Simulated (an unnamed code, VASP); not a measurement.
## LaRhO3 in two plane-wave programs

One calculation is typed for both programs; each brings its own data sets. How far apart do they land? The cell is taken from a series of runs on this material, whose earlier steps may have relaxed, scaled, displaced or heated it; both programs get it as it stands.

Main program and level: unnamed code; plane waves, with VASP 6.6.1 beside it; LDA.

**1. Starting point**

It takes space group Pnma (No. 62, orthorhombic). Conventional cell: a = 5.700 Å, b = 7.897 Å, c = 5.524 Å, α = 90.00°, β = 90.00°, γ = 90.00°. La has 8 O at 2.37 to 2.75 Å nearest. Rh has 6 O at 2.04 to 2.07 Å nearest. Nearest to O lie 2 Rh at 2.05 to 2.07 Å and 3 La at 2.40 to 2.75 Å. O has 2 Rh at 2.04 Å and 2 La at 2.37 to 2.48 Å nearest. Farther neighbours and most contacts between anions are not listed.

**2. VASP: single point, LDA**

With cell and atoms fixed, the geometry can't cause a difference; cores, projectors, grids and the points listed under the comparison can.

Lines of VASP's logs that name or quote its potential files are left out.

File INCAR:

```
SYSTEM = LaRhO3
PREC = Accurate
ENCUT = 520
EDIFF = 1E-06
NELM = 200
ISMEAR = 0
SIGMA = 0.01
LREAL = .FALSE.
ALGO = Normal
GGA = PW92
NBANDS = 109
LASPH = .TRUE.
LORBIT = 11
LWAVE = .FALSE.
LCHARG = .FALSE.
ISIF = 2
GGA_COMPAT = .FALSE.
EFERMI = MIDGAP
LMAXMIX = 6
KPAR = 4
```

File POSCAR:

```
LaRhO3
1.0
    5.7005000000      0.0000000000      0.0000000000
    0.0000000000      7.8968000000      0.0000000000
    0.0000000000      0.0000000000      5.5242000000
La Rh O
4 4 12
Direct
    0.4429600000      0.2500000000      0.5139700000
    0.0570400000      0.7500000000      0.0139700000
    0.9429600000      0.2500000000      0.9860300000
    0.5570400000      0.7500000000      0.4860300000
    0.0000000000      1.0000000000      0.5000000000
    0.5000000000      1.0000000000      1.0000000000
    0.5000000000      0.5000000000      1.0000000000
    0.0000000000      0.5000000000      0.5000000000
    0.2022000000      0.0475000000      0.8030000000
    0.2978000000      0.9525000000      0.3030000000
    0.7022000000      0.4525000000      0.6970000000
    0.7978000000      0.5475000000      0.1970000000
    0.7978000000      0.9525000000      0.1970000000
    0.7022000000      0.0475000000      0.6970000000
    0.2978000000      0.5475000000      0.3030000000
    0.2022000000      0.4525000000      0.8030000000
    0.0204000000      0.2500000000      0.4082000000
    0.4796000000      0.7500000000      0.9082000000
    0.5204000000      0.2500000000      0.0918000000
    0.9796000000      0.7500000000      0.5918000000
```

File KPOINTS:

```
Automatic mesh
0
Gamma
4 4 4
0 0 0
```

The projector-augmented-wave data sets are La, Rh_pv and O (LDA family, release 64).

Run with:

```console
mpirun -np 4 vasp_std
```

Numbers of over 12 decimals in the logs are rounded to 6 here.

Output:

```text
[banner, memory and clock lines left out]
running    4 mpi-ranks, on    1 nodes
 distrk:  each k-point on    1 cores,    4 groups
 distr:  one band on    1 cores,    1 groups

 POSCAR found type information on POSCAR LaRhO
 POSCAR found :  3 types and      20 ions
|                                                                             |
|               ----> ADVICE to this user running VASP <----                  |
|                                                                             |
|     You have a (more or less) 'large supercell' and for larger cells it     |
|     might be more efficient to use real-space projection operators.         |
|     Therefore, try LREAL= Auto in the INCAR file.                           |
|     Mind: For very accurate calculation, you might also keep the            |
|     reciprocal projection scheme (i.e. LREAL=.FALSE.).                      |
|                                                                             |

|                                                                             |
|               ----> ADVICE to this user running VASP <----                  |
|                                                                             |
|     You enforced a specific xc type in the INCAR file but a different       |
|     [... a line on the potential file left out ...]
|     I HOPE YOU KNOW WHAT YOU ARE DOING!                                     |
|                                                                             |

 LDA part: xc-table for (Slater(with rela. corr.)+PW92), standard interpolation
 POSCAR, INCAR and KPOINTS ok, starting setup
 FFT: planning ... GRIDC
 FFT: planning ... GRID_SOFT
 FFT: planning ... GRID
 WAVECAR not read
 entering main loop
       N       E                     dE             d eps       ncg     rms          rms(c)
DAV:   1     0.279233241202E+04    0.27923E+04   -0.74088E+04  7586   0.261E+03
DAV:   2     0.681890851300E+03   -0.21104E+04   -0.19623E+04  6670   0.712E+02
DAV:   3     0.377570938301E+02   -0.64413E+03   -0.58411E+03  6749   0.295E+02
DAV:   4    -0.153363385510E+03   -0.19112E+03   -0.17818E+03  9529   0.137E+02
DAV:   5    -0.190113246113E+03   -0.36750E+02   -0.34876E+02 11048   0.578E+01    0.543E+01
DAV:   6    -0.174010593017E+03    0.16103E+02   -0.36668E+02  8572   0.639E+01    0.330E+01
DAV:   7    -0.169940433956E+03    0.40702E+01   -0.77277E+01  9460   0.524E+01    0.164E+01
DAV:   8    -0.170590402329E+03   -0.64997E+00   -0.13798E+01 10756   0.162E+01    0.787E+00
DAV:   9    -0.170506686115E+03    0.83716E-01   -0.22170E+00 11684   0.585E+00    0.170E+00
DAV:  10    -0.170511991245E+03   -0.53051E-02   -0.18412E-01 11524   0.239E+00    0.103E+00
DAV:  11    -0.170510349924E+03    0.16413E-02   -0.35563E-02 11532   0.103E+00    0.292E-01
DAV:  12    -0.170510534682E+03   -0.18476E-03   -0.45254E-03 11428   0.376E-01    0.835E-02
DAV:  13    -0.170510578530E+03   -0.43848E-04   -0.11537E-03 11764   0.167E-01    0.339E-02
DAV:  14    -0.170510590565E+03   -0.12035E-04   -0.21577E-04 11740   0.863E-02    0.150E-02
DAV:  15    -0.170510593692E+03   -0.31265E-05   -0.47445E-05 11444   0.341E-02    0.584E-03
DAV:  16    -0.170510594359E+03   -0.66777E-06   -0.10736E-05  8572   0.198E-02    0.432E-03
DAV:  17    -0.170510594466E+03   -0.10626E-06   -0.23964E-06  5756   0.110E-02
   1 F= -.17051059E+03 E0= -.17051059E+03  d E =0.000000E+00
```

OUTCAR, selected parts (step 2):

```text
ion  position               nearest neighbor table
   1  0.443  0.250  0.514-  19 2.37  14 2.40  11 2.40  17 2.48   9 2.64  16 2.64  15 2.75  10 2.75
                             5 3.21   8 3.21   7 3.35   6 3.35   6 3.47   7 3.47
   2  0.057  0.750  0.014-  20 2.37  13 2.40  12 2.40  18 2.48  10 2.64  15 2.64   9 2.75  16 2.75
                             6 3.21   7 3.21   5 3.35   8 3.35   5 3.47   8 3.47
   3  0.943  0.250  0.986-  17 2.37  16 2.40   9 2.40  19 2.48  14 2.64  11 2.64  12 2.75  13 2.75
                             6 3.21   7 3.21   5 3.35   8 3.35   5 3.47   8 3.47
   4  0.557  0.750  0.486-  18 2.37  15 2.40  10 2.40  20 2.48  13 2.64  12 2.64  14 2.75  11 2.75
                             5 3.21   8 3.21   7 3.35   6 3.35   6 3.47   7 3.47
   5  0.000  0.000  0.500-  17 2.04  20 2.04  10 2.05  14 2.05  13 2.07   9 2.07   1 3.21   4 3.21
                             3 3.35   2 3.35   2 3.47   3 3.47
   6  0.500  0.000  0.000-  18 2.04  19 2.04   9 2.05  13 2.05  10 2.07  14 2.07   2 3.21   3 3.21
                             1 3.35   4 3.35   1 3.47   4 3.47
   7  0.500  0.500  0.000-  18 2.04  19 2.04  12 2.05  16 2.05  15 2.07  11 2.07   2 3.21   3 3.21
                             1 3.35   4 3.35   1 3.47   4 3.47
   8  0.000  0.500  0.500-  17 2.04  20 2.04  11 2.05  15 2.05  12 2.07  16 2.07   1 3.21   4 3.21
                             3 3.35   2 3.35   2 3.47   3 3.47
   9  0.202  0.047  0.803-   6 2.05   5 2.07   3 2.40   1 2.64   2 2.75
  10  0.298  0.953  0.303-   5 2.05   6 2.07   4 2.40   2 2.64   1 2.75
  11  0.702  0.453  0.697-   8 2.05   7 2.07   1 2.40   3 2.64   4 2.75
  12  0.798  0.547  0.197-   7 2.05   8 2.07   2 2.40   4 2.64   3 2.75
  13  0.798  0.953  0.197-   6 2.05   5 2.07   2 2.40   4 2.64   3 2.75
  14  0.702  0.047  0.697-   5 2.05   6 2.07   1 2.40   3 2.64   4 2.75
  15  0.298  0.547  0.303-   8 2.05   7 2.07   4 2.40   2 2.64   1 2.75
  16  0.202  0.453  0.803-   7 2.05   8 2.07   3 2.40   1 2.64   2 2.75
  17  0.020  0.250  0.408-   5 2.04   8 2.04   3 2.37   1 2.48
  18  0.480  0.750  0.908-   6 2.04   7 2.04   4 2.37   2 2.48
  19  0.520  0.250  0.092-   6 2.04   7 2.04   1 2.37   3 2.48
  20  0.980  0.750  0.592-   5 2.04   8 2.04   2 2.37   4 2.48

  LATTYP: Found a simple orthorhombic cell.
 ALAT       =     5.5242000000
 B/A-ratio  =     1.0319141233
 C/A-ratio  =     1.4294920531

 Subroutine GETGRP returns: Found  8 space group operations
 (whereof  2 operations were pure point group operations)

The static configuration has the point symmetry S_2 .
 The point group associated with its full space group is D_2h.

 Found     27 irreducible k-points:

   k-points           NKPTS =     27   k-points in BZ     NKDIM =     27   number of bands    NBANDS=    109

   dimension x,y,z NGX =    42 NGY =   60 NGZ =   42
   dimension x,y,z NGXF=    84 NGYF=  120 NGZF=   84

   ENCUT  =  520.0 eV  38.22 Ry    6.18 a.u.  10.60 14.68 10.27*2*pi/ulx,y,z

   NELECT =     176.0000    total number of electrons

 k-points in reciprocal lattice and weights: Automatic mesh
   0.00000000  0.00000000  0.00000000       0.016
   0.25000000  0.00000000  0.00000000       0.031
   0.50000000  0.00000000  0.00000000       0.016
   0.00000000  0.25000000  0.00000000       0.031
   0.25000000  0.25000000  0.00000000       0.062
   0.50000000  0.25000000  0.00000000       0.031
   0.00000000  0.50000000  0.00000000       0.016
   0.25000000  0.50000000  0.00000000       0.031
   0.50000000  0.50000000  0.00000000       0.016
[...]
0.25000000  0.50000000  0.50000000       0.031
   0.50000000  0.50000000  0.50000000       0.016

 average (electrostatic) potential at core
       1 -94.1799       2 -94.1799       3 -94.1799       4 -94.1799       5 -74.6721
       6 -74.6721       7 -74.6721       8 -74.6721       9 -67.9868      10 -67.9868
      11 -67.9868      12 -67.9868      13 -67.9868      14 -67.9868      15 -67.9868
      16 -67.9868      17 -68.0321      18 -68.0321      19 -68.0321      20 -68.0321

 E-fermi :   8.7087

 k-point     1 :       0.0000    0.0000    0.0000
  band No.  band energies     occupation
    ...
     84       7.5431      2.00000
     85       7.8210      2.00000
     86       7.9789      2.00000
     87       8.2206      2.00000
     88       8.4502      2.00000
     89       8.9759      0.00000
     90       9.0114      0.00000
     91       9.1248      0.00000
     92       9.4319      0.00000
     93      10.4473      0.00000
    ...

 k-point     2 :       0.2500    0.0000    0.0000
  band No.  band energies     occupation
    ...
     84       7.7308      2.00000
     85       7.8405      2.00000
     86       7.9971      2.00000
     87       8.1620      2.00000
     88       8.3803      2.00000
     89       9.0738      0.00000
     90       9.0974      0.00000
     91       9.1067      0.00000
     92       9.3422      0.00000
     93      10.6837      0.00000
    ...

 k-point     3 :       0.5000    0.0000    0.0000
  band No.  band energies     occupation
    ...
     84       7.7139      2.00000
     85       7.7915      2.00000
     86       7.7915      2.00000
     87       8.1778      2.00000
     88       8.1778      2.00000
     89       9.1451      0.00000
     90       9.1451      0.00000
     91      10.0832      0.00000
     92      10.0832      0.00000
     93      10.1291      0.00000
    ...

  Total      -12.6055810    -13.2996741    -13.3018262      0.0000000      0.0000000      0.0000000
  in kB      -81.2156957    -85.6876234    -85.7014895      0.0000000      0.0000000      0.0000000
  external PRESSURE =     -84.2016029 kB  Pullay stress =       0.0000000 kB

  energy-cutoff  :      520.00
  volume of cell :      248.68
      direct lattice vectors                 reciprocal lattice vectors
     5.700500000  0.000000000  0.000000000     0.175423208  0.000000000  0.000000000
     0.000000000  7.896800000  0.000000000     0.000000000  0.126633573  0.000000000
     0.000000000  0.000000000  5.524200000     0.000000000  0.000000000  0.181021686

 POSITION                                       TOTAL-FORCE (eV/Angst)
 -----------------------------------------------------------------------------------
      2.52509      1.97420      2.83927        -0.165372     -0.000000      0.003509
      0.32516      5.92260      0.07717         0.165372     -0.000000      0.003509
      5.37534      1.97420      5.44703        -0.165372     -0.000000     -0.003509
      3.17541      5.92260      2.68493         0.165372     -0.000000     -0.003509
      0.00000      0.00000      2.76210         0.000000     -0.000000      0.000000
      2.85025      0.00000      0.00000         0.000000     -0.000000      0.000000
      2.85025      3.94840      0.00000         0.000000     -0.000000      0.000000
      0.00000      3.94840      2.76210         0.000000     -0.000000      0.000000
      1.15264      0.37510      4.43593        -0.117934      0.138061      0.012216
      1.69761      7.52170      1.67383         0.117934     -0.138061      0.012216
      4.00289      3.57330      3.85037        -0.117934     -0.138061     -0.012216
      4.54786      4.32350      1.08827         0.117934      0.138061     -0.012216
      4.54786      7.52170      1.08827         0.117934     -0.138061     -0.012216
      4.00289      0.37510      3.85037        -0.117934      0.138061     -0.012216
      1.69761      4.32350      1.67383         0.117934      0.138061      0.012216
      1.15264      3.57330      4.43593        -0.117934     -0.138061      0.012216
      0.11629      1.97420      2.25498         0.150613      0.000000     -0.188718
      2.73396      5.92260      5.01708        -0.150613     -0.000000     -0.188718
      2.96654      1.97420      0.50712         0.150613     -0.000000      0.188718
      5.58421      5.92260      3.26922        -0.150613     -0.000000      0.188718
 -----------------------------------------------------------------------------------
    total drift:                                0.000000      0.000000     -0.000000

  FREE ENERGIE OF THE ION-ELECTRON SYSTEM (eV)
  ---------------------------------------------------
  free  energy   TOTEN  =      -170.5105944656 eV

  energy  without entropy=     -170.5105944656  energy(sigma->0) =     -170.51059447

 total charge
# of ion       s       p       d       f       tot
--------------------------------------------------
    1        2.029   5.691   0.614   0.260   8.594
    2        2.029   5.691   0.614   0.260   8.594
    3        2.029   5.691   0.614   0.260   8.594
    4        2.029   5.691   0.614   0.260   8.594
    5        0.324   6.318   7.021   0.000  13.663
    6        0.324   6.318   7.021   0.000  13.663
    7        0.324   6.318   7.021   0.000  13.663
    8        0.324   6.318   7.021   0.000  13.663
    9        1.546   3.415   0.000   0.000   4.962
   10        1.546   3.415   0.000   0.000   4.962
   11        1.546   3.415   0.000   0.000   4.962
   12        1.546   3.415   0.000   0.000   4.962
   13        1.546   3.415   0.000   0.000   4.962
   14        1.546   3.415   0.000   0.000   4.962
   15        1.546   3.415   0.000   0.000   4.962
   16        1.546   3.415   0.000   0.000   4.962
   17        1.548   3.429   0.000   0.000   4.977
   18        1.548   3.429   0.000   0.000   4.977
   19        1.548   3.429   0.000   0.000   4.977
   20        1.548   3.429   0.000   0.000   4.977
--------------------------------------------------
tot         27.974  89.070  30.540   1.041 148.624

[... 3 further parts left out ...]
```

This run has no spin polarisation, so a moment on Rh, if there is one, isn't seen.

(Continued in part 2 of 2.)

[Lines on the potential files, build, host, timing and source positions are cut from VASP's logs without a mark.]

[Logs are printed without paths, hosts, clocks, repeated set-up lines and the standing remarks that a program may print on its own settings, such as how far it seeks lower states.]

[Hosts, paths, dates, database ids (printed as entryN), source tags and the programs' standing remarks are cut or masked in the printed files.]

[VASP runs that did not converge can be left out without a line of their own.]
